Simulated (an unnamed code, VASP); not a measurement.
# HfO2: VASP beside the unnamed code, part 2 of 2

One calculation is typed for both programs; each brings its own data sets. How far apart do they land? Of the first pair: The structure shown is the end of the unnamed-code relaxation below.

VASP 6.6.1 and the unnamed code.

So far. Step 4 (Side by side): The largest component of a force difference here is 16 meV/Å. A gap on the mesh is an upper bound, since the band edges may lie between its points; neither run holds spin-orbit coupling, which can move the band edges of a compound of Hf.

### Step 7. VASP: zone-centre phonons, LDA, pair 2

Level of this step: LDA; plane waves and PAW (O, Hf_pv) (VASP).

The same cell, functional (in two slightly different forms) and mesh now go to VASP, with its own data sets.

The input, INCAR:

```
SYSTEM = HfO2
PREC = Accurate
ENCUT = 600
EDIFF = 1E-08
NELM = 120
ISMEAR = 0
SIGMA = 0.01
LREAL = .FALSE.
ALGO = Normal
GGA = PW92
NBANDS = 17
LASPH = .TRUE.
LORBIT = 11
LWAVE = .FALSE.
LCHARG = .FALSE.
ISIF = 2
IBRION = 8
LEPSILON = .TRUE.
GGA_COMPAT = .FALSE.
EFERMI = MIDGAP
KPAR = 2
```

The input, POSCAR:

```
HfO2
1.0
    0.0000000000      2.5008662498      2.5008662498
    2.5008662498      0.0000000000      2.5008662498
    2.5008662498      2.5008662498      0.0000000000
O Hf
2 1
Direct
    0.2500000000      0.2500000000      0.2500000000
    0.7500000000      0.7500000000      0.7500000000
    0.0000000000      0.0000000000      0.0000000000
```

The input, KPOINTS:

```
Automatic mesh
0
Gamma
8 8 8
0 0 0
```

The projector-augmented-wave data sets are O and Hf_pv (LDA family, release 64).

Command:

```sh
mpirun -np 2 vasp_std
```

Numbers of over 12 decimals in the logs are rounded to 6 here.

What it wrote:

```text
[banner, memory and clock lines left out]
running    2 mpi-ranks, on    1 nodes
[...]
[... a notice as in an earlier step ...]

 LDA part: xc-table for (Slater(with rela. corr.)+PW92), standard interpolation
 POSCAR, INCAR and KPOINTS ok, starting setup
[...]
entering main loop
       N       E                     dE             d eps       ncg     rms          rms(c)
DAV:   1     0.946567916351E+02    0.94657E+02   -0.13872E+04   986   0.143E+03
DAV:   2    -0.349583317165E+02   -0.12962E+03   -0.12688E+03  1275   0.311E+02
DAV:   3    -0.386794063228E+02   -0.37211E+01   -0.37108E+01  1169   0.478E+01
DAV:   4    -0.386999637239E+02   -0.20557E-01   -0.20552E-01  1245   0.387E+00
[...]
DAV:  12    -0.330874860755E+02   -0.64732E-06   -0.66115E-06  1263   0.203E-02    0.252E-02
DAV:  13    -0.330874861444E+02   -0.68926E-07   -0.17269E-07  1211   0.367E-03    0.322E-03
DAV:  14    -0.330874861461E+02   -0.16939E-08   -0.28231E-09   740   0.537E-04
   1 F= -.33087486E+02 E0= -.33087486E+02  d E =0.000000E+00
[...]
RMM:  13    -0.361381323285E+00   -0.23398E-08    0.26076E-08  6282   0.119E-04    0.121E-05
 first order change of Fermi-energy   0.19535E-04
 force on displaced ion       1 direction 1 : -11.875   0.000   0.000
 Born effective charge ion    1 direction 1 :  -2.775   0.000   0.000
 Linear response progress:
  Degree of freedom:   2/  2
       N       E                     dE             d eps       ncg     rms          rms(c)
RMM:   1    -0.230368567543E+00   -0.23037E+00    0.22268E+00  2464   0.953E+00
RMM:   2    -0.222702835678E+00    0.76657E-02   -0.27733E-02  3024   0.114E+00    0.870E-01
RMM:   3    -0.221916796942E+00    0.78604E-03   -0.10117E-03  3661   0.151E-01    0.452E-01
RMM:   4    -0.221315538843E+00    0.60126E-03   -0.11079E-04  3960   0.590E-02    0.209E-01
[...]
RMM:  16    -0.220994587170E+00   -0.56928E-09   -0.12469E-07  3139   0.107E-04    0.423E-06
RMM:  17    -0.220994588543E+00   -0.13728E-08   -0.10182E-07  3148   0.107E-04    0.675E-07
RMM:  18    -0.220994588198E+00    0.34488E-09   -0.88514E-08  3030   0.107E-04    0.116E-07
 first order change of Fermi-energy   0.10976E-03
 force on displaced ion       3 direction 1 :  -6.012   0.000   0.000
 Born effective charge ion    3 direction 1 :   5.550   0.000   0.000
 Born effective charges drift removed
 Linear response finished
```

From OUTCAR (step 7):

```text
  Total       -0.7636418     -0.7636418     -0.7636418      0.0000000      0.0000000     -0.0000000
  in kB      -39.1109951    -39.1109951    -39.1109951      0.0000000      0.0000000     -0.0000000
  external PRESSURE =     -39.1109951 kB  Pullay stress =       0.0000000 kB

 POSITION                                       TOTAL-FORCE (eV/Angst)
 -----------------------------------------------------------------------------------
      1.25043      1.25043      1.25043         0.000000      0.000000      0.000000
      3.75130      3.75130      3.75130        -0.000000     -0.000000     -0.000000
      0.00000      0.00000      0.00000        -0.000000     -0.000000     -0.000000
 -----------------------------------------------------------------------------------
    total drift:                                0.000000      0.000000      0.000000

 MACROSCOPIC STATIC DIELECTRIC TENSOR (including local field effects in DFT)
 ------------------------------------------------------
           5.337063    -0.000000     0.000000
          -0.000000     5.337063     0.000000
          -0.000000     0.000000     5.337063
 ------------------------------------------------------

 MACROSCOPIC STATIC DIELECTRIC TENSOR IONIC CONTRIBUTION
 ------------------------------------------------------
          29.662776     0.000000     0.000000
           0.000000    29.662776     0.000000
           0.000000     0.000000    29.662776
 ------------------------------------------------------

[... 2 further parts left out ...]
```

### Step 8. Differences

What differs besides the data sets and the points named for the pairs above, as far as they apply: the data sets hold 38 valence electrons in the unnamed code (on its PAW soft_1 files) and 22 in VASP. Total energies have different zeros and are not compared.

The two programs side by side:

| quantity | unnamed code | VASP | difference |
| --- | --- | --- | --- |
| ε∞ xx | 5.40 | 5.34 | +1.09 % |
| ε∞ yy | 5.40 | 5.34 | +1.09 % |
| ε∞ zz | 5.40 | 5.34 | +1.09 % |
| Born charge of O1 (mean of the diagonal) (e) | -2.79 | -2.78 | -0.02 |
| Born charge of Hf3 (mean of the diagonal) (e) | 5.59 | 5.55 | +0.04 |
| optical mode 1 to 3 (cm⁻¹) | 248.3 | 245.2 | +1.28 % |
| optical mode 4 to 6 (cm⁻¹) | 596.5 | 593.9 | +0.44 % |

Modes are paired by rising frequency, not by their patterns, so a pair may set unlike modes beside each other; they are those without the splitting of longitudinal modes.

### Step 9. VASP: zone-centre phonons, LDA, pair 3

Second derivatives magnify differences that forces hide, and they need a tight electronic threshold. The cell compared in this pair holds 30.36 Å³, against 31.28 Å³ for the pair before.

INCAR is that of step 7.

The input, POSCAR:

```
HfO2
1.0
    0.1549802279      2.5558118277      2.5558118277
    2.5558118277      0.1549802279      2.5558118277
    2.5558118277      2.5558118277      0.1549802279
O Hf
2 1
Direct
    0.2458004664      0.2458004664      0.2458004664
    0.7541995336      0.7541995336      0.7541995336
    0.0000000000      0.0000000000      0.0000000000
```

KPOINTS is that of step 7.

Command:

```sh
mpirun -np 2 vasp_std
```

What it wrote:

```text
[... set-up lines as in an earlier step ...]
 entering main loop
       N       E                     dE             d eps       ncg     rms          rms(c)
DAV:   1     0.100246490315E+03    0.10025E+03   -0.13985E+04  2210   0.145E+03
DAV:   2    -0.346413103986E+02   -0.13489E+03   -0.13082E+03  2902   0.317E+02
DAV:   3    -0.385136069425E+02   -0.38723E+01   -0.38619E+01  2549   0.491E+01
DAV:   4    -0.385349471436E+02   -0.21340E-01   -0.21336E-01  2929   0.395E+00
[...]
DAV:  12    -0.329937739878E+02   -0.66721E-06   -0.42399E-06  2864   0.167E-02    0.182E-02
DAV:  13    -0.329937740323E+02   -0.44493E-07   -0.10031E-07  2819   0.280E-03    0.121E-03
DAV:  14    -0.329937740356E+02   -0.32642E-08   -0.34482E-09  1894   0.500E-04
   1 F= -.32993774E+02 E0= -.32993774E+02  d E =0.000000E+00
 Linear response reoptimize wavefunctions to high precision
DAV:   1    -0.329937740360E+02   -0.41791E-09   -0.44531E-10  1787   0.177E-04
DAV:   2    -0.329937740360E+02   -0.77307E-11   -0.36212E-11  1279   0.493E-05
 Linear response G [H, r] |phi>, progress :
  Direction:   1
[...]
RMM:  23    -0.361595573259E+00   -0.16915E-09   -0.19322E-07  7054   0.185E-04    0.702E-08
 first order change of Fermi-energy  -0.24716E-01
 force on displaced ion       1 direction 1 : -13.372   0.638   0.638
 Born effective charge ion    1 direction 1 :  -2.779   0.061   0.061
 Linear response progress:
  Degree of freedom:   2/  2
       N       E                     dE             d eps       ncg     rms          rms(c)
RMM:   1    -0.229758334932E+00   -0.22976E+00    0.22890E+00  6141   0.965E+00
RMM:   2    -0.221468004376E+00    0.82903E-02   -0.27970E-02  7684   0.115E+00    0.940E-01
RMM:   3    -0.220700516682E+00    0.76749E-03   -0.10296E-03  9546   0.154E-01    0.492E-01
RMM:   4    -0.220098267468E+00    0.60225E-03   -0.11348E-04 10347   0.598E-02    0.218E-01
[...]
RMM:  12    -0.219794795472E+00   -0.21148E-07   -0.48071E-07 11631   0.258E-04    0.261E-05
RMM:  13    -0.219794809109E+00   -0.13637E-07   -0.36744E-07 11124   0.249E-04    0.291E-05
RMM:  14    -0.219794811195E+00   -0.20858E-08   -0.20053E-07 10364   0.242E-04    0.269E-05
 first order change of Fermi-energy   0.46065E-04
 force on displaced ion       3 direction 1 :  -7.850   1.578   1.578
 Born effective charge ion    3 direction 1 :   5.557  -0.121  -0.121
 Born effective charges drift removed
 Linear response finished
```

From OUTCAR (step 9):

```text
  Total        1.1053522      1.1053522      1.1053522     -0.9337076     -0.9337076     -0.9337076
  in kB       58.3387617     58.3387617     58.3387617    -49.2796302    -49.2796302    -49.2796302
  external PRESSURE =      58.3387617 kB  Pullay stress =       0.0000000 kB

 POSITION                                       TOTAL-FORCE (eV/Angst)
 -----------------------------------------------------------------------------------
      1.29453      1.29453      1.29453         0.032679      0.032679      0.032679
      3.97207      3.97207      3.97207        -0.032679     -0.032679     -0.032679
      0.00000      0.00000      0.00000        -0.000000     -0.000000      0.000000
 -----------------------------------------------------------------------------------
    total drift:                               -0.000000     -0.000000      0.000000

 MACROSCOPIC STATIC DIELECTRIC TENSOR (including local field effects in DFT)
 ------------------------------------------------------
           5.359071    -0.060975    -0.060975
          -0.060975     5.359071    -0.060975
          -0.060975    -0.060975     5.359071
 ------------------------------------------------------

 MACROSCOPIC STATIC DIELECTRIC TENSOR IONIC CONTRIBUTION
 ------------------------------------------------------
          25.547427     5.155653     5.155653
           5.155653    25.547427     5.155653
           5.155653     5.155653    25.547427
 ------------------------------------------------------

[... 1 part as in an earlier step ...]

[... 1 further part left out ...]
```

### Step 10. The unnamed code: zone-centre phonons, LDA, pair 3

The same cell, functional (in two slightly different forms) and mesh now go to the unnamed code, which takes its cutoff from its data sets.

The cell is taken from a series of runs on this material, whose earlier steps may have relaxed, scaled, displaced or heated it; both programs get it as it stands.

The input, input.yaml:

```yaml
crystal:
  lattice:
    - [0.1549802279, 2.5558118277, 2.5558118277]
    - [2.5558118277, 0.1549802279, 2.5558118277]
    - [2.5558118277, 2.5558118277, 0.1549802279]
  atoms:
    - { symbol: O, position: [0.2458004664, 0.2458004664, 0.2458004664] }
    - { symbol: O, position: [0.7541995336, 0.7541995336, 0.7541995336] }
    - { symbol: Hf, position: [0.0, 0.0, 0.0] }
kpoints:
  mp_grid: { grid: [8, 8, 8] }
hamiltonian:
  xc: lda
  pseudopotentials: { kind: paw, paw: { folder: soft_1 }, xc_functional: pbe }
scf:
  occupations: { method: fixed }
output:
  eigenvalues: true
phonons:
  method: dfpt
  dielectric: true
  rigid_motions: translations
```

Command:

```sh
dft run input.yaml --threads 8 --pin off --max-ram 20480MiB --backend cpu --events-out ev --progress --plain --runs-dir out
```

What it wrote:

```text
[...]
Crystal: 3 atoms, lattice volume = 30.357 Å³
Basis set: ecut = 420 eV, 587 PW (Γ), exchange–correlation on 50×50×50 points (8 copies of the dense FFT grid, shifted against one another)
Bands: 23, of which v1, the nominal top of the filled ones, is band 19 counted from 1 (18 counted from 0)
Symmetry: 12 space group operations
k-points: 150 of 512 (irreducible under 2 space group operations, time reversal used)
[...]
optical modes at Γ + LO–TO along q̂ = [1.0000, 0.0000, 0.0000]:
      ω (cm⁻¹)  modes    IR ((D/Å)²/amu)
[...]
optical modes at Γ + LO–TO along q̂ = [0.0000, 1.0000, 0.0000]:
      ω (cm⁻¹)  modes    IR ((D/Å)²/amu)
[...]
optical modes at Γ + LO–TO along q̂ = [0.0000, 0.0000, 1.0000]:
      ω (cm⁻¹)  modes    IR ((D/Å)²/amu)
[...]
307.80      1            27.8154
        611.65      1             0.0000
        630.84      2             0.0000
        653.55      1            26.9611
[key lines of the parts left out:]
SCF converged after 9 iterations
Free energy (F): -16593.507456 eV
Fermi energy:    15.793119 eV
```

Elapsed: 28 s, on 8 threads of Arm Neoverse N1, shared host; peak memory 0.79 GiB.

### Step 11. Comparison

What differs besides the data sets and the points named for the pairs above, as far as they apply: VASP's response is taken on the typed mesh, the unnamed code refines its own for the field response alone; the data sets hold 38 valence electrons in the unnamed code (on its PAW soft_1 files) and 22 in VASP. Total energies have different zeros and are not compared.

The two programs side by side:

| quantity | unnamed code | VASP | difference |
| --- | --- | --- | --- |
| ε∞ xx | 5.43 | 5.36 | +1.25 % |
| ε∞ yy | 5.43 | 5.36 | +1.25 % |
| ε∞ zz | 5.43 | 5.36 | +1.25 % |
| Born charge of O1 (mean of the diagonal) (e) | -2.80 | -2.78 | -0.02 |
| Born charge of Hf3 (mean of the diagonal) (e) | 5.60 | 5.56 | +0.04 |
| optical mode 1 (cm⁻¹) | 217.7 | 217.0 | +0.35 % |
| optical mode 2 to 3 (cm⁻¹) | 307.8 | 307.2 | +0.19 % |
| optical mode 4 (cm⁻¹) | 611.6 | 609.3 | +0.39 % |
| optical mode 5 to 6 (cm⁻¹) | 630.8 | 629.5 | +0.22 % |

Modes are paired by rising frequency, not by their patterns, so a pair may set unlike modes beside each other; they are those without the splitting of longitudinal modes.

### Step 12. Outcome

| Property | Result |
| --- | --- |
| r.m.s. force difference (single point, LDA) | 13 meV/Å |
| difference in pressure (single point, LDA) | 4.0 GPa |
| difference in gap on the k mesh (single point, LDA) | -0.048 eV |
| r.m.s. difference of the optical zone-centre modes, each program's sorted by frequency (zone-centre phonons, LDA, pair 2) | 2.9 cm⁻¹ |
| difference in optical mode 1 to 3 (zone-centre phonons, LDA, pair 2) | +1.3 % |
| r.m.s. difference of the optical zone-centre modes, each program's sorted by frequency (zone-centre phonons, LDA, pair 3) | 1.3 cm⁻¹ |
| difference in ε∞ xx (zone-centre phonons, LDA, pair 3) | +1.2 % |

**Reading.** The difference in pressure is 4.0 GPa (single point, LDA), beyond the 1 GPa picked in this series as the mark of a large difference. The data sets hold unlike numbers of valence electrons (38 in the unnamed code and 22 in VASP), so part of the differences may come from the potentials. By the marks of this series, far apart in the single point, LDA pair: the r.m.s. force difference, 13 meV/Å and the difference in pressure, 4.0 GPa. Single point, LDA, VASP with the data sets O and Hf_sv: r.m.s. force difference goes from 13 to 5.1 meV/Å; the difference in pressure goes from 4.0 to 2.7 GPa. Among the rows given in per cent, the largest difference of the zone-centre phonons, LDA, pair 2 pair is in optical mode 1 to 3, +1.3 %. Among the rows given in per cent, the largest difference of the zone-centre phonons, LDA, pair 3 pair is in ε∞ xx, +1.2 %. 3 further pairs of this series are not shown here. How closely two codes agree says nothing of how well the functional describes the real material.

[Lines on the potential files, build, host, timing and source positions are cut from VASP's logs without a mark.]

[Logs are printed without paths, hosts, clocks, repeated set-up lines and the standing remarks that a program may print on its own settings, such as how far it seeks lower states.]

[Hosts, paths, dates, database ids (printed as entryN), source tags and the programs' standing remarks are cut or masked in the printed files.]

[VASP runs that did not converge can be left out without a line of their own.]
